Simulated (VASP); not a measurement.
# Shielding tensors and field gradients of GaP, part 2 of 3

What are the shielding tensors of GaP? The cell is of the zinc-blende type, one of the forms listed for this formula. The start is a cell from a database of measured crystal structures.

VASP 6.6.1, plane waves and PAW; the level of theory is named at each step.

So far, gap on the k-mesh (eV): step 2 (ground state) 1.65.

### 3. Shielding tensors

This step: chemical shifts by linear response (GIPAW), PBE; plane waves and PAW (Ga_d, P) (VASP 6.6.1).

LCHIMAG computes the induced currents by linear response. It needs tightly converged orbitals and a cutoff well above the default; LEFG adds the field gradients at no cost.

INCAR reads:

```
SYSTEM = GaP
PREC = Accurate
ENCUT = 400
EDIFF = 1E-09
NELM = 100
ISMEAR = 0
SIGMA = 0.01
LREAL = .FALSE.
ALGO = Normal
GGA = PE
NBANDS = 15
LWAVE = .FALSE.
LCHARG = .FALSE.
KPAR = 2
LCHIMAG = .TRUE.
LEFG = .TRUE.
DQ = 0.001
ICHIBARE = 1
LNMR_SYM_RED = .TRUE.
```

POSCAR reads:

```
GaP
1.0
    0.0000000000      2.7252500000      2.7252500000
    2.7252500000      0.0000000000      2.7252500000
    2.7252500000      2.7252500000      0.0000000000
Ga P
1 1
Direct
    0.0000000000      0.0000000000      0.0000000000
    0.7500000000      0.7500000000      0.7500000000
```

KPOINTS reads:

```
Automatic mesh
0
Gamma
14 14 14
0 0 0
```

Potentials, in the order of the species: Ga_d and P (PBE family, release 64).

Launch:

```console
$ mpirun -np 2 vasp_std
```

Log:

```text
[... set-up lines as in an earlier step ...]
 entering main loop
       N       E                     dE             d eps       ncg     rms          rms(c)
DAV:   1     0.725448375035E+02    0.72545E+02   -0.79846E+03  3190   0.151E+03
DAV:   2    -0.391927530105E+01   -0.76464E+02   -0.72992E+02  3512   0.280E+02
DAV:   3    -0.929558381491E+01   -0.53763E+01   -0.53570E+01  3890   0.631E+01
DAV:   4    -0.938390075920E+01   -0.88317E-01   -0.88254E-01  3969   0.880E+00
DAV:   5    -0.938557949537E+01   -0.16787E-02   -0.16786E-02  4019   0.103E+00    0.425E+00
DAV:   6    -0.914072747083E+01    0.24485E+00   -0.39813E-01  4834   0.110E+01    0.281E+00
DAV:   7    -0.911412714353E+01    0.26600E-01   -0.97966E-02  4030   0.218E+00    0.113E+00
DAV:   8    -0.911437243149E+01   -0.24529E-03   -0.13839E-02  3884   0.152E+00    0.182E-01
DAV:   9    -0.911475080481E+01   -0.37837E-03   -0.14066E-03  3946   0.554E-01    0.843E-02
DAV:  10    -0.911481801962E+01   -0.67215E-04   -0.11355E-04  4809   0.116E-01    0.406E-02
DAV:  11    -0.911488793626E+01   -0.69917E-04   -0.98404E-05  3547   0.881E-02    0.516E-03
DAV:  12    -0.911488755559E+01    0.38067E-06   -0.30802E-06  3995   0.247E-02    0.271E-03
DAV:  13    -0.911488790002E+01   -0.34442E-06   -0.98134E-07  3869   0.860E-03    0.189E-03
DAV:  14    -0.911488789694E+01    0.30777E-08   -0.37708E-08  4099   0.184E-03    0.149E-03
DAV:  15    -0.911488789786E+01   -0.91859E-09   -0.41296E-09  3876   0.448E-04
ion   1
     0.0000000    -0.0000000    -0.0000000    -0.0000000    -0.0000000    -0.0000000
     0.0000481    -0.0000000    -0.0000000    -0.0000000    -0.0000000    -0.0000000
     0.0000628    -0.0000000    -0.0000000    -0.0000000    -0.0000000    -0.0000000
     0.0000820    -0.0000000    -0.0000000    -0.0000000    -0.0000000    -0.0000000
     0.0001070    -0.0000000    -0.0000000    -0.0000000    -0.0000000    -0.0000000

     0.0000000     0.0000000    -0.0000000    -0.0000000     0.0000000    -0.0000000
     0.0000481     0.0000000    -0.0000000    -0.0000000     0.0000000    -0.0000000
     0.0000628     0.0000000    -0.0000000    -0.0000000     0.0000000    -0.0000000
     0.0000820     0.0000000    -0.0000000    -0.0000000     0.0000000    -0.0000000
     0.0001070     0.0000000    -0.0000000    -0.0000000     0.0000000    -0.0000000

ion   2
     0.0000000     0.0000000    -0.0000000     0.0000000     0.0000000     0.0000000
     0.0000365     0.0000000    -0.0000000     0.0000000     0.0000000     0.0000000
     0.0000503     0.0000000    -0.0000000     0.0000000     0.0000000     0.0000000
     0.0000692     0.0000000    -0.0000000     0.0000000     0.0000000     0.0000000
     0.0000953     0.0000000    -0.0000000     0.0000000     0.0000000     0.0000000

     0.0000000     0.0000000    -0.0000000     0.0000000     0.0000000     0.0000000
     0.0000365     0.0000000    -0.0000000     0.0000000     0.0000000     0.0000000
     0.0000503     0.0000000    -0.0000000     0.0000000     0.0000000     0.0000000
     0.0000692     0.0000000    -0.0000000     0.0000000     0.0000000     0.0000000
     0.0000953     0.0000000    -0.0000000     0.0000000     0.0000000     0.0000000

   1 F= -.91148879E+01 E0= -.91148879E+01  d E =-.483471E-14
DAV:   1    -0.102227213003E+03   -0.10223E+03    0.00000E+00     0   0.000E+00
DAV:   2    -0.102227213003E+03    0.00000E+00    0.00000E+00     0   0.000E+00
BDIR= 1  IDIR= 2  IQ= -1
DAV:   1    -0.204449473332E+03   -0.20445E+03   -0.15182E-02  4245   0.895E-01
DAV:   2    -0.204449520556E+03   -0.47224E-04   -0.47224E-04  3323   0.159E-01
DAV:   3    -0.204449521128E+03   -0.57133E-06   -0.57133E-06  5236   0.220E-02
DAV:   4    -0.204449521129E+03   -0.15085E-08   -0.15152E-08  3610   0.868E-04
DAV:   5    -0.204449521129E+03   -0.11369E-10   -0.19844E-10  3650   0.105E-04
       N       E                     dE             d eps       ncg     rms
RMM:   1    -0.258889915882E+02   -0.25889E+02   -0.17648E+02  4043   0.150E+02
RMM:   2    -0.341367637133E+02   -0.82478E+01   -0.47207E+01  6563   0.209E+01
RMM:   3    -0.348881182262E+02   -0.75135E+00   -0.19003E+00  6363   0.539E+00
RMM:   4    -0.349612198961E+02   -0.73102E-01   -0.20974E-01  6578   0.142E+00
RMM:   5    -0.349659384830E+02   -0.47186E-02   -0.11708E-02  6528   0.364E-01
RMM:   6    -0.349663264509E+02   -0.38797E-03   -0.10987E-03  6701   0.101E-01
RMM:   7    -0.349663536669E+02   -0.27216E-04   -0.75452E-05  6614   0.281E-02
RMM:   8    -0.349663560344E+02   -0.23675E-05   -0.68764E-06  6666   0.859E-03
RMM:   9    -0.349663562016E+02   -0.16716E-06   -0.55526E-07  6500   0.273E-03
RMM:  10    -0.349663562230E+02   -0.21389E-07   -0.63988E-08  6237   0.966E-04
RMM:  11    -0.349663562249E+02   -0.19007E-08   -0.82458E-09  5645   0.351E-04
RMM:  12    -0.349663562252E+02   -0.31504E-09   -0.11949E-09  4940   0.143E-04
BDIR= 1  IDIR= 2  IQ=  0
DAV:   1    -0.204454378306E+03   -0.20445E+03   -0.65893E-10  2778   0.221E-04
DAV:   2    -0.204454378306E+03    0.78728E-11   -0.11500E-10  2127   0.864E-05
       N       E                     dE             d eps       ncg     rms
RMM:   1    -0.259033733703E+02   -0.25903E+02   -0.17645E+02  4036   0.150E+02
RMM:   2    -0.341956648002E+02   -0.82923E+01   -0.47508E+01  6518   0.208E+01
RMM:   3    -0.349604820782E+02   -0.76482E+00   -0.19507E+00  6347   0.535E+00
RMM:   4    -0.350309889809E+02   -0.70507E-01   -0.20378E-01  6533   0.139E+00
RMM:   5    -0.350355206225E+02   -0.45316E-02   -0.11374E-02  6494   0.354E-01
RMM:   6    -0.350358944150E+02   -0.37379E-03   -0.10149E-03  6637   0.971E-02
RMM:   7    -0.350359198249E+02   -0.25410E-04   -0.72497E-05  6541   0.266E-02
RMM:   8    -0.350359219842E+02   -0.21593E-05   -0.57991E-06  6533   0.805E-03
RMM:   9    -0.350359221394E+02   -0.15516E-06   -0.52345E-07  6312   0.256E-03
RMM:  10    -0.350359221597E+02   -0.20302E-07   -0.58742E-08  6024   0.910E-04
RMM:  11    -0.350359221615E+02   -0.17838E-08   -0.79911E-09  5431   0.336E-04
RMM:  12    -0.350359221618E+02   -0.29072E-09   -0.10527E-09  4653   0.137E-04
BDIR= 1  IDIR= 2  IQ=  1
DAV:   1    -0.204459663749E+03   -0.20446E+03   -0.15180E-02  4259   0.895E-01
DAV:   2    -0.204459710901E+03   -0.47152E-04   -0.47152E-04  3316   0.159E-01
DAV:   3    -0.204459711463E+03   -0.56251E-06   -0.56247E-06  5222   0.219E-02
DAV:   4    -0.204459711465E+03   -0.14473E-08   -0.14843E-08  3603   0.866E-04
DAV:   5    -0.204459711465E+03   -0.43656E-10   -0.17729E-10  3627   0.105E-04
       N       E                     dE             d eps       ncg     rms
RMM:   1    -0.259032971506E+02   -0.25903E+02   -0.17627E+02  4041   0.150E+02
[...]
RMM:   8    -0.514692489121E+02   -0.48892E-05   -0.12974E-05  6680   0.119E-02
RMM:   9    -0.514692493354E+02   -0.42329E-06   -0.11618E-06  6524   0.372E-03
RMM:  10    -0.514692493795E+02   -0.44100E-07   -0.14772E-07  6443   0.128E-03
RMM:  11    -0.514692493841E+02   -0.45883E-08   -0.15266E-08  5926   0.444E-04
RMM:  12    -0.514692493847E+02   -0.63069E-09   -0.24577E-09  5148   0.171E-04
BDIR= 3  IDIR= 1  IQ=  0
DAV:   1    -0.204454378306E+03   -0.20445E+03   -0.65883E-10  2778   0.221E-04
DAV:   2    -0.204454378306E+03   -0.26319E-10   -0.11506E-10  2127   0.864E-05
       N       E                     dE             d eps       ncg     rms
RMM:   1    -0.295299499040E+02   -0.29530E+02   -0.20540E+02  3772   0.166E+02
RMM:   2    -0.495878459570E+02   -0.20058E+02   -0.12952E+02  6633   0.238E+01
RMM:   3    -0.513697561248E+02   -0.17819E+01   -0.28878E+00  6270   0.561E+00
RMM:   4    -0.514776856940E+02   -0.10793E+00   -0.37895E-01  6596   0.164E+00
RMM:   5    -0.514867028266E+02   -0.90171E-02   -0.16378E-02  6404   0.405E-01
RMM:   6    -0.514872242401E+02   -0.52141E-03   -0.16102E-03  6640   0.125E-01
RMM:   7    -0.514872744253E+02   -0.50185E-04   -0.14202E-04  6576   0.366E-02
RMM:   8    -0.514872792749E+02   -0.48496E-05   -0.12931E-05  6601   0.117E-02
RMM:   9    -0.514872796956E+02   -0.42073E-06   -0.11550E-06  6455   0.367E-03
RMM:  10    -0.514872797380E+02   -0.42372E-07   -0.13196E-07  6301   0.125E-03
RMM:  11    -0.514872797423E+02   -0.43529E-08   -0.14687E-08  5771   0.435E-04
RMM:  12    -0.514872797429E+02   -0.60463E-09   -0.21663E-09  5000   0.167E-04
BDIR= 3  IDIR= 1  IQ=  1
DAV:   1    -0.204477304197E+03   -0.20448E+03   -0.13843E-02  4216   0.897E-01
DAV:   2    -0.204477353345E+03   -0.49148E-04   -0.49148E-04  3260   0.160E-01
DAV:   3    -0.204477353975E+03   -0.63053E-06   -0.63051E-06  5242   0.220E-02
DAV:   4    -0.204477353977E+03   -0.19546E-08   -0.19524E-08  3541   0.903E-04
DAV:   5    -0.204477353977E+03   -0.76454E-11   -0.24337E-10  3727   0.112E-04
       N       E                     dE             d eps       ncg     rms
RMM:   1    -0.295455600369E+02   -0.29546E+02   -0.20514E+02  3780   0.166E+02
RMM:   2    -0.496087841789E+02   -0.20063E+02   -0.12955E+02  6650   0.238E+01
RMM:   3    -0.513849718486E+02   -0.17762E+01   -0.28665E+00  6320   0.561E+00
RMM:   4    -0.514914462725E+02   -0.10647E+00   -0.37549E-01  6615   0.163E+00
RMM:   5    -0.515002642523E+02   -0.88180E-02   -0.16010E-02  6451   0.403E-01
RMM:   6    -0.515007765791E+02   -0.51233E-03   -0.15861E-03  6674   0.125E-01
RMM:   7    -0.515008258863E+02   -0.49307E-04   -0.13918E-04  6622   0.368E-02
RMM:   8    -0.515008307627E+02   -0.48764E-05   -0.13108E-05  6682   0.118E-02
RMM:   9    -0.515008311899E+02   -0.42721E-06   -0.11851E-06  6522   0.370E-03
RMM:  10    -0.515008312332E+02   -0.43325E-07   -0.13809E-07  6422   0.126E-03
RMM:  11    -0.515008312374E+02   -0.42096E-08   -0.14228E-08  5903   0.438E-04
RMM:  12    -0.515008312380E+02   -0.59356E-09   -0.21854E-09  5151   0.168E-04
BDIR= 3  IDIR= 2  IQ= -1
DAV:   1    -0.204449473332E+03   -0.20445E+03   -0.15182E-02  4245   0.895E-01
DAV:   2    -0.204449520556E+03   -0.47224E-04   -0.47224E-04  3323   0.159E-01
DAV:   3    -0.204449521128E+03   -0.57133E-06   -0.57133E-06  5236   0.220E-02
DAV:   4    -0.204449521129E+03   -0.14974E-08   -0.15152E-08  3610   0.868E-04
DAV:   5    -0.204449521129E+03   -0.47407E-10   -0.19870E-10  3650   0.105E-04
       N       E                     dE             d eps       ncg     rms
RMM:   1    -0.289018238429E+02   -0.28902E+02   -0.20043E+02  3712   0.168E+02
RMM:   2    -0.475314209230E+02   -0.18630E+02   -0.11870E+02  6633   0.244E+01
RMM:   3    -0.490943935186E+02   -0.15630E+01   -0.25890E+00  6298   0.583E+00
RMM:   4    -0.491894153843E+02   -0.95022E-01   -0.36025E-01  6593   0.168E+00
RMM:   5    -0.491976279051E+02   -0.82125E-02   -0.15525E-02  6451   0.408E-01
RMM:   6    -0.491981152317E+02   -0.48733E-03   -0.14769E-03  6661   0.123E-01
RMM:   7    -0.491981604224E+02   -0.45191E-04   -0.11727E-04  6594   0.354E-02
RMM:   8    -0.491981646940E+02   -0.42716E-05   -0.13267E-05  6696   0.116E-02
RMM:   9    -0.491981650915E+02   -0.39755E-06   -0.99911E-07  6486   0.357E-03
RMM:  10    -0.491981651333E+02   -0.41766E-07   -0.15080E-07  6410   0.124E-03
RMM:  11    -0.491981651377E+02   -0.43828E-08   -0.13347E-08  5854   0.433E-04
RMM:  12    -0.491981651383E+02   -0.59926E-09   -0.22337E-09  5117   0.169E-04
BDIR= 3  IDIR= 2  IQ=  0
DAV:   1    -0.204454378306E+03   -0.20445E+03   -0.65865E-10  2778   0.221E-04
DAV:   2    -0.204454378306E+03   -0.33822E-10   -0.11464E-10  2127   0.864E-05
       N       E                     dE             d eps       ncg     rms
RMM:   1    -0.288633842230E+02   -0.28863E+02   -0.20087E+02  3706   0.168E+02
RMM:   2    -0.473494138148E+02   -0.18486E+02   -0.11762E+02  6609   0.243E+01
RMM:   3    -0.488946754164E+02   -0.15453E+01   -0.25793E+00  6252   0.580E+00
RMM:   4    -0.489895880451E+02   -0.94913E-01   -0.35849E-01  6570   0.167E+00
RMM:   5    -0.489979012142E+02   -0.83132E-02   -0.15753E-02  6395   0.406E-01
RMM:   6    -0.489984006015E+02   -0.49939E-03   -0.14949E-03  6609   0.122E-01
RMM:   7    -0.489984466977E+02   -0.46096E-04   -0.11998E-04  6527   0.353E-02
RMM:   8    -0.489984509735E+02   -0.42758E-05   -0.13132E-05  6595   0.115E-02
RMM:   9    -0.489984513623E+02   -0.38883E-06   -0.96115E-07  6371   0.353E-03
RMM:  10    -0.489984514019E+02   -0.39529E-07   -0.14088E-07  6262   0.123E-03
RMM:  11    -0.489984514062E+02   -0.43486E-08   -0.12897E-08  5649   0.430E-04
RMM:  12    -0.489984514068E+02   -0.60008E-09   -0.22220E-09  4929   0.168E-04
BDIR= 3  IDIR= 2  IQ=  1
DAV:   1    -0.204459663749E+03   -0.20446E+03   -0.15180E-02  4259   0.895E-01
DAV:   2    -0.204459710901E+03   -0.47152E-04   -0.47152E-04  3316   0.159E-01
DAV:   3    -0.204459711463E+03   -0.56248E-06   -0.56247E-06  5222   0.219E-02
DAV:   4    -0.204459711465E+03   -0.14684E-08   -0.14843E-08  3603   0.866E-04
DAV:   5    -0.204459711465E+03   -0.33964E-10   -0.17752E-10  3627   0.105E-04
       N       E                     dE             d eps       ncg     rms
RMM:   1    -0.288233853670E+02   -0.28823E+02   -0.20128E+02  3712   0.168E+02
RMM:   2    -0.471552163927E+02   -0.18332E+02   -0.11644E+02  6631   0.243E+01
RMM:   3    -0.486958256015E+02   -0.15406E+01   -0.26407E+00  6308   0.582E+00
RMM:   4    -0.487882748878E+02   -0.92449E-01   -0.34920E-01  6591   0.166E+00
RMM:   5    -0.487965540930E+02   -0.82792E-02   -0.16569E-02  6464   0.405E-01
RMM:   6    -0.487970764846E+02   -0.52239E-03   -0.14492E-03  6662   0.121E-01
RMM:   7    -0.487971217802E+02   -0.45296E-04   -0.11930E-04  6595   0.351E-02
RMM:   8    -0.487971260649E+02   -0.42847E-05   -0.12990E-05  6693   0.115E-02
RMM:   9    -0.487971264522E+02   -0.38738E-06   -0.94362E-07  6486   0.354E-03
RMM:  10    -0.487971264923E+02   -0.40008E-07   -0.15060E-07  6420   0.124E-03
RMM:  11    -0.487971264967E+02   -0.44245E-08   -0.12738E-08  5851   0.433E-04
RMM:  12    -0.487971264973E+02   -0.59146E-09   -0.23584E-09  5106   0.169E-04
       N       E                     dE             d eps       ncg     rms
RLQ:   1    -0.257957489400E+01   -0.25796E+01   -0.61460E+01  4492   0.741E+01
RLQ:   2    -0.259946990410E+01   -0.19895E-01   -0.92432E-02  6265   0.172E+00
RLQ:   3    -0.260158321556E+01   -0.21133E-02   -0.63894E-03  6245   0.525E-01
RLQ:   4    -0.260178584496E+01   -0.20263E-03   -0.10531E-03  6352   0.172E-01
RLQ:   5    -0.260180768168E+01   -0.21837E-04   -0.12526E-04  6483   0.640E-02
RLQ:   6    -0.260181086062E+01   -0.31789E-05   -0.15768E-05  6214   0.178E-02
RLQ:   7    -0.260181115771E+01   -0.29709E-06   -0.20008E-06  6089   0.672E-03
RLQ:   8    -0.260181121548E+01   -0.57769E-07   -0.29857E-07  5564   0.217E-03
RLQ:   9    -0.260181122114E+01   -0.56622E-08   -0.41502E-08  4960   0.857E-04
RLQ:  10    -0.260181122233E+01   -0.11920E-08   -0.65736E-09  4104   0.308E-04
RLQ:  11    -0.260181122245E+01   -0.12391E-09   -0.94076E-10  3758   0.143E-04
```

It took 26 min on 2 MPI ranks of AMD EPYC 7R43, shared host; peak memory 0.66 GiB; 52 min of CPU time.

From OUTCAR (step 3):

```text
The static configuration has the point symmetry T_d .

 Found    104 irreducible k-points:

   k-points           NKPTS =    104   k-points in BZ     NKDIM =    104   number of bands    NBANDS=     15

   NELECT =      18.0000    total number of electrons

  Total        0.5776700      0.5776700      0.5776700      0.0000000      0.0000000     -0.0000000
  in kB       22.8634286     22.8634286     22.8634286      0.0000000      0.0000000     -0.0000000
  external PRESSURE =      22.8634286 kB  Pullay stress =       0.0000000 kB

 POSITION                                       TOTAL-FORCE (eV/Angst)
 -----------------------------------------------------------------------------------
      0.00000      0.00000      0.00000        -0.000000      0.000000     -0.000000
      4.08788      4.08788      4.08788         0.000000     -0.000000      0.000000
 -----------------------------------------------------------------------------------
    total drift:                               -0.000002     -0.000002     -0.000002

 Electric field gradients after diagonalization (V/A^2)
 (convention: |V_zz| > |V_xx| > |V_yy|)
----------------------------------------------------------------------
 ion       V_xx      V_yy      V_zz     asymmetry (V_yy - V_xx)/ V_zz
----------------------------------------------------------------------
   1      -0.002    -0.002     0.004       0.000
   2      -0.000    -0.000     0.000       0.000
----------------------------------------------------------------------

  ORBITAL MAGNETIC SUSCEPTIBILITY, excluding core contribution
 -------------------------------------------------------------
  Approximate magnetic susceptibility, pGv (10^-6 cm^3/mole)
     1        -23.360603          0.000000         -0.000000
     2         -0.000000        -23.360603          0.000000
     3          0.000000          0.000000        -23.360603
 -------------------------------------------------------------
  Approximate magnetic susceptibility, vGv (10^-6 cm^3/mole)
     1        -19.386463         -0.000000          0.000000
     2         -0.000000        -19.386463          0.000000
     3         -0.000000         -0.000000        -19.386463

  CSA tensor (J. Mason, Solid State Nucl. Magn. Reson. 2, 285 (1993))
  for chemical shielding  (including the isotropic core contribution)

  BDIR labels direction of applied magnetic field (i.e. B0)
  For BDIR==1, B0 along x-axis, etc.
  Induced field listed along cartesian directions for each BDIR
 ------------------------------------------------------------------------------------------
                 EXCLUDING G=0 CONTRIBUTION              INCLUDING G=0 CONTRIBUTION
 ------------------------------------------------------------------------------------------
  ion  BDIR            X           Y           Z                X           Y           Z
          (   iso_shield        span        skew ) (   iso_shield        span        skew )
 ------------------------------------------------------------------------------------------
    1     1    1379.9824     -0.0000      0.0000        1389.9304     -0.0000      0.0000
          2      -0.0000   1379.9824      0.0000          -0.0000   1389.9304     -0.0000
          3       0.0000      0.0000   1379.9824           0.0000      0.0000   1389.9304
          (    1379.9824      0.0000      0.0000 ) (    1389.9304      0.0000      0.0000 )

    2     1     365.3224      0.0000     -0.0000         375.2704      0.0000     -0.0000
          2       0.0000    365.3224      0.0000           0.0000    375.2704      0.0000
          3      -0.0000     -0.0000    365.3224          -0.0000     -0.0000    375.2704
          (     365.3224      0.0000      0.0000 ) (     375.2704      0.0000      0.0000 )
 ------------------------------------------------------------------------------------------

[... 6 parts as in an earlier step ...]

[... 2 further parts left out ...]
```

This step gave:

```yaml
free_energy_toten: -9.115 eV
fermi_energy: 4.697 eV
pressure: 2.286 GPa
gap_on_the_k_mesh: 1.589 eV
least_direct_gap_on_the_k_mesh: 1.824 eV
```

Valence and core; the G = 0 term is that of a spherical sample. NMR shielding, by row:

```
atom  isotropic shielding (ppm)  span (ppm)  skew  isotropic shielding without the G = 0 term (ppm)
 Ga1                       1390           0     -                                              1380
  P2                      375.3           0     -                                             365.3
```

Electric field gradients, by row:

```
atom  Vxx (V/Å²)  Vyy (V/Å²)  Vzz (V/Å²)  asymmetry
 Ga1      -0.002      -0.002       0.004          -
  P2           0           0           0          -
```

(Continued in part 3 of 3.)

[Lines on the potential files, build, host, timing and source positions are cut from VASP's logs without a mark.]

[Logs are printed without paths, hosts, clocks, repeated set-up lines and the standing remarks that a program may print on its own settings, such as how far it seeks lower states.]

[Hosts, paths, dates, database ids (printed as entryN), source tags and the programs' standing remarks are cut or masked in the printed files.]
